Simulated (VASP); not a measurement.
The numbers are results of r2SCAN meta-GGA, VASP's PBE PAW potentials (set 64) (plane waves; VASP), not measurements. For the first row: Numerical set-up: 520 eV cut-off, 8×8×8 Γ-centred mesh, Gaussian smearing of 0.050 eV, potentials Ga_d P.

| system | energy (eV/atom) |
|---|---|
| GaP (zinc blende) | -10.7315 |
| Ga atom | -8.6111 |
| P atom | -5.5834 |

Atoms are spin-polarised in a large box without symmetry, with the spin fixed by Hund's rule, and may not be in the lowest state of each functional; no zero-point energy is added.

Question: What is the cohesive energy per atom of GaP?

Answer: The references average (1×(-8.6111) + 1×(-5.5834))/2 = -7.0973 eV, so the cohesive energy is -7.0973 − (-10.7315) = 3.634 eV/atom. Measured: 3.610 eV/atom at 0 K (as given by Daniel Mejia-Rodriguez et al., Physical Review B (2018), arXiv:1807.09216; static lattice: zero-point vibration energy added).
